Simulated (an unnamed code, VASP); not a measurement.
## P in two plane-wave programs

One calculation is typed for both programs; each brings its own data sets. How far apart do they land? The cell is taken from a series of runs on this material, whose earlier steps may have relaxed, scaled, displaced or heated it; both programs get it as it stands.

Main program and level: unnamed code; plane waves, with VASP 6.6.1 beside it; PBE.

### Step 1. Set-up

It takes space group Cmce (No. 64, orthorhombic). Conventional cell: a = 3.338 Å, b = 10.553 Å, c = 4.408 Å, α = 90.00°, β = 90.00°, γ = 90.00°. P has 3 P at 2.24 to 2.26 Å nearest.

Coordinates:

```xyz
4
Lattice="1.6692 -5.2767 0.0000 1.6692 5.2767 0.0000 0.0000 0.0000 4.4083" Properties=species:S:1:pos:R:3 pbc="T T T"
P     1.6692    1.0724    1.8485
P     1.6692    4.2043    4.0526
P     1.6692   -1.0724    2.5598
P     1.6692   -4.2043    0.3557
```

### Step 2. VASP: single point, PBE, pair 1

With cell and atoms fixed, the geometry can't cause a difference; cores, projectors, grids and the points listed under the comparison can.

Lines of VASP's logs that name or quote its potential files are left out.

The input, INCAR:

```
SYSTEM = P
PREC = Accurate
ENCUT = 400
EDIFF = 1E-06
NELM = 120
ISMEAR = -1
SIGMA = 0.05
LREAL = .FALSE.
ALGO = Normal
GGA = PE
NBANDS = 16
LORBIT = 11
LWAVE = .FALSE.
LCHARG = .FALSE.
ISIF = 2
LASPH = .TRUE.
GGA_COMPAT = .FALSE.
KPAR = 2
```

The input, POSCAR:

```
P
1.0
    1.6691817770     -5.2767162435      0.0000000000
    1.6691817770      5.2767162435      0.0000000000
    0.0000000000      0.0000000000      4.4083028320
P
4
Direct
    0.3983800000      0.6016200000      0.4193200000
    0.1016200000      0.8983800000      0.9193200000
    0.6016200000      0.3983800000      0.5806800000
    0.8983800000      0.1016200000      0.0806800000
```

The input, KPOINTS:

```
Automatic mesh
0
Gamma
10 10 7
0 0 0
```

The projector-augmented-wave data sets are P (PBE family, release 64).

Run with:

```sh
$ mpirun -np 2 vasp_std
```

Numbers of over 12 decimals in the logs are rounded to 6 here.

The log of the run:

```text
[banner, memory and clock lines left out]
running    2 mpi-ranks, on    1 nodes
 distrk:  each k-point on    1 cores,    2 groups
 distr:  one band on    1 cores,    1 groups

 POSCAR found type information on POSCAR P
 POSCAR found :  1 types and       4 ions
 LDA part: xc-table for (Slater+PW92), standard interpolation
 POSCAR, INCAR and KPOINTS ok, starting setup
 FFT: planning ... GRIDC
 FFT: planning ... GRID_SOFT
 FFT: planning ... GRID
 WAVECAR not read
 entering main loop
       N       E                     dE             d eps       ncg     rms          rms(c)
DAV:   1     0.506116080865E+02    0.50612E+02   -0.71816E+03  3968   0.860E+02
DAV:   2    -0.186781080401E+02   -0.69290E+02   -0.66638E+02  5400   0.147E+02
DAV:   3    -0.215847363020E+02   -0.29066E+01   -0.28935E+01  5392   0.331E+01
DAV:   4    -0.216144615624E+02   -0.29725E-01   -0.29718E-01  4984   0.401E+00
DAV:   5    -0.216150527213E+02   -0.59116E-03   -0.59114E-03  5432   0.516E-01    0.995E+00
DAV:   6    -0.215182776262E+02    0.96775E-01   -0.52144E-02  4728   0.128E+00    0.590E+00
DAV:   7    -0.214765778497E+02    0.41700E-01   -0.94211E-02  4984   0.178E+00    0.241E-01
DAV:   8    -0.214767031065E+02   -0.12526E-03   -0.87118E-03  4656   0.580E-01    0.122E-01
DAV:   9    -0.214767769931E+02   -0.73887E-04   -0.33387E-04  5456   0.121E-01    0.696E-02
DAV:  10    -0.214768033745E+02   -0.26381E-04   -0.46705E-05  4896   0.400E-02    0.280E-02
DAV:  11    -0.214768120519E+02   -0.86775E-05   -0.11641E-05  4824   0.256E-02    0.870E-03
DAV:  12    -0.214768124120E+02   -0.36003E-06   -0.32885E-07  2648   0.382E-03
   1 F= -.21476812E+02 E0= -.21476199E+02  d E =-.122735E-02
```

Hardware: 2 MPI ranks of Intel Xeon Platinum 8259CL at 2.50GHz (Skylake/Cascade Lake), shared host.

Parts of OUTCAR (step 2):

```text
ion  position               nearest neighbor table
   1  0.398  0.602  0.419-   4 2.24   4 2.24   3 2.26
   2  0.102  0.898  0.919-   3 2.24   3 2.24   4 2.26
   3  0.602  0.398  0.581-   2 2.24   2 2.24   1 2.26
   4  0.898  0.102  0.081-   1 2.24   1 2.24   2 2.26

  LATTYP: Found a base centered orthorhombic cell.
 ALAT       =     3.3383635540
 B/A-ratio  =     3.1612591967
 C/A-ratio  =     1.3204981305

 Subroutine GETGRP returns: Found  8 space group operations
 (whereof  4 operations were pure point group operations)

The static configuration has the point symmetry C_2h.
 The point group associated with its full space group is D_2h.

 Found    124 irreducible k-points:

   k-points           NKPTS =    124   k-points in BZ     NKDIM =    124   number of bands    NBANDS=     16

   dimension x,y,z NGX =    36 NGY =   36 NGZ =   30
   dimension x,y,z NGXF=    72 NGYF=   72 NGZF=   60

   ENCUT  =  400.0 eV  29.40 Ry    5.42 a.u.   9.03  9.03  7.19*2*pi/ulx,y,z

   NELECT =      20.0000    total number of electrons

 k-points in reciprocal lattice and weights: Automatic mesh
   0.00000000  0.00000000  0.00000000       0.001
   0.10000000 -0.00000000  0.00000000       0.006
   0.20000000 -0.00000000  0.00000000       0.006
   0.30000000 -0.00000000  0.00000000       0.006
   0.40000000 -0.00000000  0.00000000       0.006
   0.50000000  0.00000000  0.00000000       0.003
   0.10000000  0.10000000  0.00000000       0.003
   0.20000000  0.10000000  0.00000000       0.006
   0.30000000  0.10000000  0.00000000       0.006
[...]
-0.40000000  0.40000000  0.42857143       0.006
   0.50000000  0.50000000  0.42857143       0.003

 average (electrostatic) potential at core
       1 -83.1792       2 -83.1792       3 -83.1792       4 -83.1792

 E-fermi :   6.4577

 k-point     1 :       0.0000    0.0000    0.0000
  band No.  band energies     occupation
    ...
      6       1.6217      2.00000
      7       2.3982      2.00000
      8       3.5927      2.00000
      9       3.8499      2.00000
     10       5.0307      2.00000
     11       7.1502      0.00000
     12       7.5155      0.00000
     13       8.2488      0.00000
     14       9.3309      0.00000
     15      11.5818      0.00000
    ...

 k-point     2 :       0.1000   -0.0000    0.0000
  band No.  band energies     occupation
    ...
      6       1.6385      2.00000
      7       1.8251      2.00000
      8       3.4516      2.00000
      9       3.6456      2.00000
     10       5.1326      2.00000
     11       7.2805      0.00000
     12       8.3886      0.00000
     13       8.7562      0.00000
     14       9.1261      0.00000
     15      10.9313      0.00000
    ...

 k-point     3 :       0.2000   -0.0000    0.0000
  band No.  band energies     occupation
    ...
      6       0.9850      2.00000
      7       1.9229      2.00000
      8       3.1425      2.00000
      9       3.7701      2.00000
     10       5.2009      2.00000
     11       7.4262      0.00000
     12       7.9149      0.00000
     13       9.4289      0.00000
     14       9.7186      0.00000
     15      10.1924      0.00000
    ...

  Total       -0.2928169      0.4684943      0.1121513      0.0000000     -0.0000000      0.0000000
  in kB       -6.0414047      9.6659837      2.3139074      0.0000000     -0.0000000      0.0000000
  external PRESSURE =       1.9794954 kB  Pullay stress =       0.0000000 kB

  energy-cutoff  :      400.00
  volume of cell :       77.65
      direct lattice vectors                 reciprocal lattice vectors
     1.669181777 -5.276716244  0.000000000     0.299547962 -0.094755901  0.000000000
     1.669181777  5.276716244  0.000000000     0.299547962  0.094755901  0.000000000
     0.000000000  0.000000000  4.408302832     0.000000000  0.000000000  0.226844670

 POSITION                                       TOTAL-FORCE (eV/Angst)
 -----------------------------------------------------------------------------------
      1.66918      1.07244      1.84849         0.000000     -0.067954     -0.080988
      1.66918      4.20428      4.05264         0.000000      0.067954     -0.080988
      1.66918     -1.07244      2.55981         0.000000      0.067954      0.080988
      1.66918     -4.20428      0.35566         0.000000     -0.067954      0.080988
 -----------------------------------------------------------------------------------
    total drift:                               -0.000000      0.000000      0.000000

  FREE ENERGIE OF THE ION-ELECTRON SYSTEM (eV)
  ---------------------------------------------------
  free  energy   TOTEN  =       -21.4768124120 eV

  energy  without entropy=      -21.4755850571  energy(sigma->0) =      -21.47619873

 total charge
# of ion       s       p       d       tot
------------------------------------------
    1        1.085   1.366   0.000   2.451
    2        1.085   1.366   0.000   2.451
    3        1.085   1.366   0.000   2.451
    4        1.085   1.366   0.000   2.451
--------------------------------------------------
tot          4.340   5.463   0.000   9.804

[... 3 further parts left out ...]
```

The gap is read on the k-mesh alone, so it is an upper bound where the band edges lie off the mesh.

### Step 3. The unnamed code: single point, PBE, pair 1

The unnamed code runs on its default PAW (the set named soft_2) files.

The same cell, functional, mesh and smearing now go to the unnamed code, which takes its cutoff from its data sets.

The input, input.yaml:

```yaml
crystal:
  lattice:
    - [1.669181777, -5.2767162435, 0.0]
    - [1.669181777, 5.2767162435, 0.0]
    - [0.0, 0.0, 4.408302832]
  atoms:
    - { symbol: P, position: [0.39838, 0.60162, 0.41932] }
    - { symbol: P, position: [0.10162, 0.89838, 0.91932] }
    - { symbol: P, position: [0.60162, 0.39838, 0.58068] }
    - { symbol: P, position: [0.89838, 0.10162, 0.08068] }
kpoints:
  mp_grid: { grid: [10, 10, 7] }
scf:
  occupations: { method: fermi_dirac, width: 0.05 }
hamiltonian:
  xc: pbe
  pseudopotentials: { kind: paw }
output:
  optics:
    e_range: [0, 14]
    de: 0.05
    sigma: 0.1
    drude_damping: 0.05
    nscf_kmesh: { grid: [10, 10, 8] }
    bands: { spectra_wanted_up_to: 14 }
```

Run with:

```sh
$ dft run input.yaml --threads 4 --pin off --max-ram 8192MiB --backend cpu --events-out ev --progress --plain --runs-dir out
```

The log of the run:

```text
Engine: dft, x86_64-unknown-linux-gnu
Pseudopotentials: kind: paw
Pseudopotential: P, paw, valence charge 5, recommended cutoff 420 eV (normal), P.paw
Functional definition: PBE
  parameter kappa = 0.804
  parameter beta = 0.066725
  exchange = pbe_x(kappa = kappa, mu = beta*pi^2/3)
  correlation = pbe_c(beta = beta)
Crystal: 4 atoms, lattice volume = 77.655 Å³
Basis set: ecut = 420 eV, 1535 PW (Γ)
Bands: 14, of which v1, the nominal top of the filled ones, is band 10 counted from 1 (9 counted from 0)
Symmetry: 8 space group operations
Space group: Cmce (ITA 64), of the structure as read, at distance tolerance 4.3e-5 Å
k-points: 124 of 700
Non-local potential: P, projectors of the file, l = 0: 2, l = 1: 2, l = 2: 2
PAW form: soft (Blöchl's): semilocal exchange-correlation on the pseudo side does not see the compensation charge
PAW one-centre angular grid: P, 110 points (default); XC on 64 Gauss nodes
Initial density: superposition of atomic densities (neutral atoms: chi_scale 0, normalization atom), corrected by the library's trained network
Initial wavefunctions: pseudopotential atomic-orbital guess
Functional: x = pbe(κ = 0.804, μ = 0.219515), c = pbe(β = 0.066725)
SCF iter   1: F=—  HF=-3022.669193 eV  |F-HF|=—  |Δ(HF+E_count)|=         —  Δρ=1.99e-3  dr2=1.98e-3  ethr=1.77e-3  ⟨swp⟩=7.7  Hψ=12949  notcnv=0
preconditioner: auto → Kerker (q_TF=auto, 2.176 Å⁻¹)  [metal: Δε(μ)=0.075 eV  Ē_g=8.839 eV  σ=0.050 eV  W_gap=0.33  n_scr=12 (ndim 8)  ℏωp=18.8 eV  f_vac=0.000  D(μ)=0.16/eV (n_scr^D=0)]
SCF iter   2: F=—  HF=-3022.668533 eV  |F-HF|=—  |Δ(HF+E_count)|=   6.60e-4  Δρ=1.12e-3  dr2=5.47e-4  ethr=9.89e-6  ⟨swp⟩=2.9  Hψ=4428  notcnv=0
SCF iter   3: F=—  HF=-3022.668669 eV  |F-HF|=—  |Δ(HF+E_count)|=   1.35e-4  Δρ=2.28e-4  dr2=4.80e-5  ethr=2.73e-6  ⟨swp⟩=2.8  Hψ=3095  notcnv=0
SCF iter   4: F=—  HF=-3022.668678 eV  |F-HF|=—  |Δ(HF+E_count)|=   9.87e-6  Δρ=7.35e-5  dr2=8.42e-6  ethr=2.40e-7  ⟨swp⟩=2.5  Hψ=2639  notcnv=0
SCF iter   5: F=—  HF=-3022.668678 eV  |F-HF|=—  |Δ(HF+E_count)|=   2.28e-7  Δρ=1.22e-5  dr2=2.41e-7  ethr=4.21e-8  ⟨swp⟩=2.1  Hψ=2630  notcnv=0
SCF iter   6: F=—  HF=-3022.668678 eV  |F-HF|=—  |Δ(HF+E_count)|=   1.57e-9  Δρ=3.66e-6  dr2=1.30e-8  ethr=1.21e-9  ⟨swp⟩=2.5  Hψ=3061  notcnv=0
SCF iter   7: F=—  HF=-3022.668678 eV  |F-HF|=—  |Δ(HF+E_count)|=   4.61e-9  Δρ=9.01e-7  dr2=1.60e-9  ethr=6.51e-11  ⟨swp⟩=2.4  Hψ=2998  notcnv=0
SCF iter   8: F=—  HF=-3022.668678 eV  |F-HF|=—  |Δ(HF+E_count)|=  4.22e-10  Δρ=3.51e-7  dr2=2.03e-10  ethr=8.01e-12  ⟨swp⟩=2.6  Hψ=2735  notcnv=0
SCF iter   9: F=—  HF=-3022.668678 eV  |F-HF|=—  |Δ(HF+E_count)|=  2.46e-11  Δρ=8.81e-8  dr2=1.23e-11  ethr=1.02e-12  ⟨swp⟩=2.2  Hψ=2645  notcnv=0
SCF iter  10: F=-3022.668678 eV  HF=-3022.668678 eV  |F-HF|=2.27e-12  |Δ(HF+E_count)|=  3.18e-12  Δρ=1.03e-8  dr2=1.01e-13  ethr=1.00e-12  ⟨swp⟩=4.0  Hψ=6263  notcnv=0
SCF 1 converged in 10 iterations: F = -3022.668678 eV  dr2 = 1.01e-13
  greatest PAW one-centre occupation: 0.811 electrons in one spin orbital (limit 2), on the P atom at site 3 (counted from 0), in its partial waves of l = 0
NSCF: frozen V_eff on 155 k-points
output.optics: what the bands over the 37 summed would add to eps1, eps2 and the energy-loss function is held between a lower and an upper bound (6 Lanczos steps). eps1, eps2 and their loss function (loss_summed_bands) are given on every row as the summed bands alone make them. Along an axis, on a row where the two bounds hold the loss function to about 1 % of the greater of itself and 0.5 % of |1/eps|, its cell (loss_completed) is given, with the completed eps1 and eps2 that it is formed of (a cell that is left empty reads nan in the table and null in the record). The two bounds hold it so along every axis on all 280 rows up to 14.000 eV. [rest of the remark cut]
SCF converged after 10 iterations
Free energy (F): -3022.668678 eV
Harris-Foulkes:  -3022.668678 eV  (|F-HF|=2.27e-12)
Internal energy: -3022.667331 eV  (E = F + TS)
E sigma→0 (E₀):  -3022.668004 eV
Entropy (-TS):   -0.001348 eV (-0.337 meV/atom)
Fermi energy:    7.490272 eV
--- Per-component energies (eV) ---
  E_band       = 13.709356
  E_kinetic    = 278.996432
  E_local      = -281.485009  (includes V_loc(G=0)·N_el)
  E_nonlocal   = 135.497340
  E_hartree    = 76.124815
  E_xc         = -244.734135
  E_vxc        = -241.472899  (∫ρ·V_xc dr)
  E_paw        = -2277.264734  (= ΣΔE_a)
  E_vpaw       = -30.076152  (= ΣTr[D̂ρ^β])
  E_aug_tail   = 0.000013  (compensation charges beyond the density's cutoff)
  E_ewald      = -709.802052
  E_smearing   = -0.001348  (= −TS)
  E_closure    = 0.000000  (closes the sum)
  Σ components = -3022.668678   (vs F -3022.668678, Δ=0.00e0)
--- Band table (eV; the first three rows and the last of 124) ---
  k-point 0: bands = [... 6 lower, 3.4147, 4.6214, 4.8676, 6.0700, 8.1718, 8.5234, 9.2533, 10.3489]
  k-point 1: bands = [... 6 lower, 3.4996, 4.8354, 5.3833, 5.3971, 8.4989, 9.0623, 9.0900, 10.1196]
  k-point 2: bands = [... 6 lower, 3.9720, 4.4434, 4.7072, 6.4959, 8.6235, 8.8110, 9.7865, 10.2938]
  k-point 123: bands = [... 6 lower, 4.5047, 4.8546, 5.4935, 6.3142, 8.6084, 8.7861, 9.7499, 10.0665]
```

The job ended after 3.3 min (4 threads of Intel Xeon at 2.50GHz (Skylake/Cascade Lake), shared host; peak memory 1.7 GiB).

Reading the cycles: dr2 is the Hartree energy of the density residual (eV), the measure of convergence; HF is the Harris–Foulkes estimate of the energy, which meets the free energy F at convergence.

### Step 4. Comparison

Known differences besides the potentials themselves: the cutoff is 420 eV in the unnamed code and 400 eV in VASP. Total energies have different zeros and are not compared.

Both answers:

```csv
quantity,unnamed code,VASP,difference
gap on the k mesh (eV),0.077,0.101,-0.024
```

A gap on the mesh is an upper bound, since the band edges may lie between its points.

### Step 5. VASP: single point, PBE, pair 2

With cell and atoms fixed, the geometry can't cause a difference; cores, projectors, grids and the points listed under the comparison can. The cell compared in this pair holds 79.18 Å³, against 77.65 Å³ for the pair before.

INCAR, as its differences from that of step 2:

```diff
@@ -17,2 +17,3 @@
 GGA_COMPAT = .FALSE.
+EFERMI = MIDGAP
 KPAR = 2
```

The input, POSCAR:

```
P
1.0
    1.6800209234     -5.3109815948      0.0000000000
    1.6800209234      5.3109815948      0.0000000000
    0.0000000000      0.0000000000      4.4369289771
P
4
Direct
    0.3983800000      0.6016200000      0.4193200000
    0.1016200000      0.8983800000      0.9193200000
    0.6016200000      0.3983800000      0.5806800000
    0.8983800000      0.1016200000      0.0806800000
```

KPOINTS is that of step 2.

Run with:

```sh
$ mpirun -np 2 vasp_std
```

The log of the run:

```text
[... set-up lines as in an earlier step ...]
 entering main loop
       N       E                     dE             d eps       ncg     rms          rms(c)
DAV:   1     0.488411149420E+02    0.48841E+02   -0.71642E+03  3968   0.857E+02
DAV:   2    -0.187375713306E+02   -0.67579E+02   -0.65283E+02  5416   0.146E+02
DAV:   3    -0.215699279228E+02   -0.28324E+01   -0.28212E+01  5384   0.325E+01
DAV:   4    -0.215993103404E+02   -0.29382E-01   -0.29377E-01  5008   0.395E+00
[...]
DAV:  10    -0.214719418774E+02   -0.30365E-04   -0.40878E-05  4800   0.375E-02    0.268E-02
DAV:  11    -0.214719504968E+02   -0.86194E-05   -0.11193E-05  4912   0.249E-02    0.764E-03
DAV:  12    -0.214719508944E+02   -0.39760E-06   -0.32970E-07  2656   0.378E-03
   1 F= -.21471951E+02 E0= -.21471464E+02  d E =-.972992E-03
```

Parts of OUTCAR (step 5):

```text
  Total       -1.1179977     -0.1578027     -0.5363661      0.0000000     -0.0000000      0.0000000
  in kB      -22.6229647     -3.1931784    -10.8535035      0.0000000     -0.0000000      0.0000000
  external PRESSURE =     -12.2232155 kB  Pullay stress =       0.0000000 kB

 POSITION                                       TOTAL-FORCE (eV/Angst)
 -----------------------------------------------------------------------------------
      1.68002      1.07940      1.86049         0.000000     -0.187165     -0.174557
      1.68002      4.23158      4.07896         0.000000      0.187165     -0.174557
      1.68002     -1.07940      2.57644         0.000000      0.187165      0.174557
      1.68002     -4.23158      0.35797         0.000000     -0.187165      0.174557
 -----------------------------------------------------------------------------------
    total drift:                               -0.000000      0.000000      0.000000

  FREE ENERGIE OF THE ION-ELECTRON SYSTEM (eV)
  ---------------------------------------------------
  free  energy   TOTEN  =       -21.4719508944 eV

  energy  without entropy=      -21.4709779023  energy(sigma->0) =      -21.47146440

[... 1 part as in an earlier step ...]

[... 2 further parts left out ...]
[key lines of the parts left out:]
E-fermi :   6.2390
```

The run ends at a pressure of -1.22 GPa, with forces up to 0.26 eV/Å.

[end of part 1 of 2]

[Lines on the potential files, build, host, timing and source positions are cut from VASP's logs without a mark.]

[Logs are printed without paths, hosts, clocks, repeated set-up lines and the standing remarks that a program may print on its own settings, such as how far it seeks lower states.]

[Hosts, paths, dates, database ids (printed as entryN), source tags and the programs' standing remarks are cut or masked in the printed files.]

[VASP runs that did not converge can be left out without a line of their own.]
